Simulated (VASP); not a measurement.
# Ti2AlC (P6_3/mmc) in VASP: notebook

One crystal, Ti2AlC, is run at these levels: PBE; tasks: single point.

Program: VASP 6.6.1. These are calculated values, not measurements. Logs are shortened: lines on timing, memory, paths and dates and some standing lists are left out, and cuts for length are marked.

### Step 1. The structure

Symmetry: P6_3/mmc, No. 194, hexagonal system. Conventional cell: a = 3.006 Å, b = 3.006 Å, c = 13.438 Å, α = 90.00°, β = 90.00°, γ = 120.00°. Around Ti (site symmetry 3m) lie 3 C at 2.08 Å. Around Al (site symmetry -6m2) lie 6 Ti at 2.81 Å and 6 Al at 3.01 Å. C (site symmetry -3m) is surrounded by 6 Ti at 2.08 Å.

The cell comes from a database or a generator and needn't be the stable form of this composition.

### Step 2. Single point, PBE

INCAR

```
SYSTEM = Ti2AlC
ALGO = Fast ; EDIFF = 1E-6
ENCUT = 520 ; GGA = PE
ISIF = 2 ; ISMEAR = 0
LASPH = .True. ; LCHARG = .False.
LREAL = .False. ; LWAVE = .False.
NBANDS = 41 ; NELM = 100
PREC = Accurate ; SIGMA = 0.1
```

KPOINTS

```
k-points
0
Gamma
  15 15 4
  0 0 0
```

POSCAR

```
Ti2AlC
1.0
    3.0058799509      0.0000000000      0.0000000000
   -1.5029399754      2.6031683982      0.0000000000
    0.0000000000      0.0000000000     13.4377303430
Ti Al C
4 2 2
Direct
    0.3333333333      0.6666666667      0.0852013373
    0.6666666667      0.3333333333      0.5852013373
    0.6666666667      0.3333333333      0.9147986627
    0.3333333333      0.6666666667      0.4147986627
    0.3333333333      0.6666666667      0.7500000000
    0.6666666667      0.3333333333      0.2500000000
    0.0000000000      0.0000000000      0.0000000000
    0.0000000000      0.0000000000      0.5000000000
```

Potentials or basis: VASP PAW PBE potentials, release 64 (Ti_sv, Al, C).

Started as:

```
> cat potpaw_PBE.64/Ti_sv/POTCAR potpaw_PBE.64/Al/POTCAR potpaw_PBE.64/C/POTCAR > POTCAR
> mpirun -np 1 vasp_std > vasp.out
```

OUTCAR:

```text
SYSTEM = Ti2AlC
   EDIFF = 1E-6
   ENCUT = 520
   GGA = PE
   ISIF = 2
   ISMEAR = 0
   LASPH = .True.
   LREAL = .False.
   NELM = 100
   PREC = Accurate

 ion  position               nearest neighbor table
   1  0.333  0.667  0.085-   7 2.08   7 2.08   7 2.08   6 2.81   6 2.81   6 2.81   3 2.87   3 2.87
                             3 2.87
   2  0.667  0.333  0.585-   8 2.08   8 2.08   8 2.08   5 2.81   5 2.81   5 2.81   4 2.87   4 2.87
                             4 2.87
   3  0.667  0.333  0.915-   7 2.08   7 2.08   7 2.08   5 2.81   5 2.81   5 2.81   1 2.87   1 2.87
                             1 2.87
   4  0.333  0.667  0.415-   8 2.08   8 2.08   8 2.08   6 2.81   6 2.81   6 2.81   2 2.87   2 2.87
                             2 2.87
   5  0.333  0.667  0.750-   2 2.81   3 2.81   2 2.81   3 2.81   2 2.81   3 2.81
   6  0.667  0.333  0.250-   1 2.81   4 2.81   1 2.81   4 2.81   1 2.81   4 2.81
   7  0.000  0.000  0.000-   1 2.08   3 2.08   1 2.08   3 2.08   3 2.08   1 2.08
   8  0.000  0.000  0.500-   2 2.08   4 2.08   4 2.08   2 2.08   2 2.08   4 2.08

  LATTYP: Found a hexagonal cell.
 ALAT       =     3.0058799509
 C/A-ratio  =     4.4704813773

  Lattice vectors:

 A1 = (   3.0058799509,   0.0000000000,   0.0000000000)
 A2 = (  -1.5029399754,   2.6031683982,   0.0000000000)
 A3 = (   0.0000000000,   0.0000000000,  13.4377303430)

Analysis of symmetry for initial positions (statically):
=====================================================================
 Subroutine PRICEL returns:
 Original cell was already a primitive cell.

 Routine SETGRP: Setting up the symmetry group for a
 hexagonal supercell.

 Subroutine GETGRP returns: Found 24 space group operations
 (whereof 12 operations were pure point group operations)
 out of a pool of 24 trial point group operations.

The static configuration has the point symmetry D_3d.
 The point group associated with its full space group is D_6h.

Analysis of symmetry for dynamics (positions and initial velocities):
=====================================================================
 Subroutine PRICEL returns:
 Original cell was already a primitive cell.

 Routine SETGRP: Setting up the symmetry group for a
 hexagonal supercell.

 Subroutine GETGRP returns: Found 24 space group operations
 (whereof 12 operations were pure point group operations)
 out of a pool of 24 trial point group operations.

The dynamic configuration has the point symmetry D_3d.
 The point group associated with its full space group is D_6h.

 Subroutine INISYM returns: Found 24 space group operations
 (whereof 12 operations are pure point group operations),
 and found     1 'primitive' translations

----------------------------------------------------------------------------------------

                                     Primitive cell

  volume of cell :     105.1477

  direct lattice vectors                    reciprocal lattice vectors
     3.005879951  0.000000000  0.000000000     0.332681283  0.192073629  0.000000000
    -1.502939975  2.603168398  0.000000000     0.000000000  0.384147257  0.000000000
     0.000000000  0.000000000 13.437730343     0.000000000  0.000000000  0.074417329

  length of vectors
     3.005879951  3.005879951 13.437730343     0.384147257  0.384147257  0.074417329

  position of ions in fractional coordinates (direct lattice)
     0.333333333  0.666666667  0.085201337
     0.666666667  0.333333333  0.585201337
     0.666666667  0.333333333  0.914798663
     0.333333333  0.666666667  0.414798663
     0.333333333  0.666666667  0.750000000
     0.666666667  0.333333333  0.250000000
     0.000000000  0.000000000  0.000000000
     0.000000000  0.000000000  0.500000000

  ion indices of the primitive-cell ions
   primitive index   ion index
                 1           1
                 2           2
                 3           3
                 4           4
                 5           5
                 6           6
                 7           7
                 8           8

----------------------------------------------------------------------------------------

 KPOINTS: k-points

Automatic generation of k-mesh.
 Grid dimensions read from file:
 generate k-points for:   15   15    4

 Generating k-lattice:

  Cartesian coordinates                     Fractional coordinates (reciprocal lattice)
     0.022178752  0.012804909  0.000000000     0.066666667  0.000000000  0.000000000
     0.000000000  0.025609817  0.000000000     0.000000000  0.066666667  0.000000000
     0.000000000  0.000000000  0.018604332     0.000000000  0.000000000  0.250000000

  Length of vectors
     0.025609817  0.025609817  0.018604332

  Shift w.r.t. Gamma in fractional coordinates (k-lattice)
     0.000000000  0.000000000  0.000000000

 Subroutine IBZKPT returns following result:
 ===========================================

 Found     81 irreducible k-points:

 Following reciprocal coordinates:
            Coordinates               Weight
  0.000000  0.000000  0.000000      1.000000
  0.066667  0.000000  0.000000      6.000000
  0.133333  0.000000  0.000000      6.000000
  0.200000  0.000000  0.000000      6.000000
  0.266667  0.000000  0.000000      6.000000
  0.333333  0.000000  0.000000      6.000000
[... 16 lines left out ...]
  0.333333  0.200000  0.000000     12.000000
  0.400000  0.200000  0.000000      6.000000
 [... further k-points ...]
   k-points           NKPTS =     81   k-points in BZ     NKDIM =     81   number of bands    NBANDS=     41
   number of dos      NEDOS =    301   number of ions     NIONS =      8
   total plane-waves  NPLWV =  57600
   dimension x,y,z NGX =    24 NGY =   24 NGZ =  100
   dimension x,y,z NGXF=    48 NGYF=   48 NGZF=  200
   ions per type =               4   2   2
   NGX,Y,Z   is equivalent  to a cutoff of  13.27, 13.27, 12.37 a.u.
   NGXF,Y,Z  is equivalent  to a cutoff of  26.55, 26.55, 24.74 a.u.
 SYSTEM =  Ti2AlC
   PREC   = accura    normal or accurate (medium, high low for compatibility)
   ISTART =      0    job   : 0-new  1-cont  2-samecut
   ICHARG =      2    charge: 1-file 2-atom 10-const
   ISPIN  =      1    spin polarized calculation?
   LNONCOLLINEAR =      F non collinear calculations
   LSORBIT =      F    spin-orbit coupling
   LASPH  =      T    aspherical Exc in radial PAW
   ENCUT  =  520.0 eV  38.22 Ry    6.18 a.u.   5.59  5.59 24.99*2*pi/ulx,y,z
   NELM   =    100;   NELMIN=  2; NELMDL= -5     # of ELM steps
   EDIFF  = 0.1E-05   stopping-criterion for ELM
   LREAL  =      F    real-space projection
   EDIFFG = 0.1E-04   stopping-criterion for IOM
   NSW    =      0    number of steps for IOM
   IBRION =     -1    ionic relax: 0-MD 1-quasi-New 2-CG
   NFREE  =      0    steps in history (QN), initial steepest desc. (CG)
   ISIF   =      2    stress and relaxation
   ISYM   =      2    0-nonsym 1-usesym 2-fastsym
   POTIM  = 0.5000    time-step for ionic-motion
   TEBEG  =    0.0;   TEEND  =   0.0 temperature during run
   PSTRESS=    0.0 pullay stress
   NELECT =      62.0000    total number of electrons
   NUPDOWN=      -1.0000    fix difference up-down
   EMIN   =  10.00;   EMAX   =-10.00  energy-range for DOS
   EFERMI =   0.00;   METHOD = LEGACY
   ISMEAR =     0;   SIGMA  =   0.10  broadening in eV -4-tet -1-fermi 0-gaus
   EFERMI_NEDOS =   21; number of points for ismear=-14 and -15
   IALGO  =     68    algorithm
   IMIX   =      4    mixing-type and parameters
     AMIX     =   0.40;   BMIX     =  1.00
     AMIX_MAG =   1.60;   BMIX_MAG =  1.00
  volume/ion in A,a.u.               =      13.14        88.70
  Fermi-wavevector in a.u.,A,eV,Ry     =   1.372794  2.594205 25.641051  1.884564
  Thomas-Fermi vector in A             =   2.498369
   LORBIT       =      0    0 simple, 1 ext, 2 COOP (PROOUT), +10 PAW based schemes
   GGA     = PE    functional components
   LHFCALC =     F    Hartree Fock is set to
   AEXX    =    0.0000 exact exchange contribution
   IVDW    =     0    specifies the selected vdW correction
   LEPSILON=     F    determine dielectric tensor
   LRPA    =     F    only Hartree local field effects (RPA)
 non-spin polarized calculation
 RMM-DIIS sequential band-by-band and
 Gauss-broadening in eV      SIGMA  =   0.10
  energy-cutoff  :      520.00
  volume of cell :      105.15
 maximum number of plane-waves:      2877
 NGX is ok and might be reduce to    24
   NGX = 11   NGY = 11   NGZ = 49

 number of electron      62.0000010 magnetization

 Free energy of the ion-electron system (eV)
  ---------------------------------------------------
  ext. energy  EPLUGINS =         0.00000000
  ---------------------------------------------------
  free energy    TOTEN  =       -62.78218549 eV

  energy without entropy =      -62.76910642  energy(sigma->0) =      -62.77564595

 E-fermi :   8.5705     XC(G=0): -11.6486

 val. band max:        8.5701826795   @ k =   0.3333   0.3333   0.2500
 cond. band min:       8.5772896224   @ k =   0.2000   0.0000   0.2500
 fundamental gap:      0.0071069429
 Fermi energy:         8.5704616355

 k-point     1 :       0.0000    0.0000    0.0000
  band No.  band energies     occupation
      1     -47.8384      2.00000
      2     -47.8383      2.00000
      3     -47.7592      2.00000
      4     -47.7591      2.00000
      5     -24.3995      2.00000
      6     -24.3960      2.00000
[... 33 lines left out ...]
     40      13.1296      0.00000
     41      14.0697      0.00000

 k-point     2 :       0.0667    0.0000    0.0000
  band No.  band energies     occupation
      1     -47.8350      2.00000
      2     -47.8350      2.00000
      3     -47.7574      2.00000
      4     -47.7573      2.00000
      5     -24.3940      2.00000
      6     -24.3906      2.00000
[... 957 lines left out ...]
     40      11.7641      0.00000
     41      12.1223      0.00000

 k-point    24 :       0.4000    0.2000    0.0000
  band No.  band energies     occupation
      1     -47.7427      2.00000
      2     -47.7426      2.00000
      3     -47.7264      2.00000
      4     -47.7264      2.00000
      5     -24.3115      2.00000
      6     -24.3108      2.00000
[... 33 lines left out ...]
     40      11.8237      0.00000
     41      12.1290      0.00000

 [... further k-points ...]

------------------------ aborting loop because EDIFF is reached ----------------------------------------

  FORCE on cell =-STRESS in cart. coord.  units (eV):
  Direction    XX          YY          ZZ          XY          YZ          ZX
  --------------------------------------------------------------------------------------
  -------------------------------------------------------------------------------------
  Total        6.4110342      6.4110342      6.4251238      0.0000000     -0.0000000      0.0000000
  in kB       97.6874689     97.6874689     97.9021588      0.0000000     -0.0000000      0.0000000
  external PRESSURE =      97.7590322 kB  Pullay stress =       0.0000000 kB

 VOLUME and BASIS-vectors are now :
 -----------------------------------------------------------------------------
  energy-cutoff  :      520.00
  volume of cell :      105.15
      direct lattice vectors                 reciprocal lattice vectors
     3.005879951  0.000000000  0.000000000     0.332681283  0.192073629  0.000000000
    -1.502939975  2.603168398  0.000000000     0.000000000  0.384147257  0.000000000
     0.000000000  0.000000000 13.437730343     0.000000000  0.000000000  0.074417329

 POSITION                                       TOTAL-FORCE (eV/Angst)
 -----------------------------------------------------------------------------------
     -0.00000      1.73545      1.14491         0.000000      0.000000      0.028549
      1.50294      0.86772      7.86378        -0.000000     -0.000000      0.028549
      1.50294      0.86772     12.29282        -0.000000     -0.000000     -0.028549
     -0.00000      1.73545      5.57395         0.000000      0.000000     -0.028549
     -0.00000      1.73545     10.07830        -0.000000      0.000000     -0.000000
      1.50294      0.86772      3.35943        -0.000000     -0.000000     -0.000000
      0.00000      0.00000      0.00000        -0.000000      0.000000     -0.000000
      0.00000      0.00000      6.71887        -0.000000      0.000000     -0.000000
 -----------------------------------------------------------------------------------
    total drift:                               -0.000000      0.000000     -0.000000

  FREE ENERGIE OF THE ION-ELECTRON SYSTEM (eV)
  ---------------------------------------------------
  free  energy   TOTEN  =       -62.7821854869 eV

  energy  without entropy=      -62.7691064179  energy(sigma->0) =      -62.77564595
```

Run time: 19 min. Hardware: 1 thread of Intel Xeon Platinum 8488C (Sapphire Rapids), shared host; peak memory 0.42 GiB.

What came out:

```yaml
Free_energy: -62.7822 eV
Pressure: 9.8 GPa
Largest_force: 0.029 eV/Å
Band_gap_on_the_k_mesh: none (metal or under the smearing width)
```

Forces on the atoms (eV/Å):
```
Ti   0.000  0.000  0.029
Ti   0.000  0.000  0.029
Ti   0.000  0.000 -0.029
Ti   0.000  0.000 -0.029
Al   0.000  0.000  0.000
Al   0.000  0.000  0.000
C    0.000  0.000  0.000
C    0.000  0.000  0.000
```

Levels at points of the mesh, in eV from the Fermi level:
| k point | band 29 | band 30 | band 31 | band 32 | band 33 | band 34 | band 35 | band 36 |
| --- | --- | --- | --- | --- | --- | --- | --- | --- |
| (0.00, 0.00, 0.00) | 0.36 | 0.70 | 1.01 | 1.01 | 1.04 | 1.04 | 1.93 | 1.93 |
| (0.00, 0.00, 0.50) | 0.55 | 0.55 | 1.03 | 1.03 | 1.03 | 1.03 | 1.96 | 1.96 |

(Continued in part 2 of 2.)
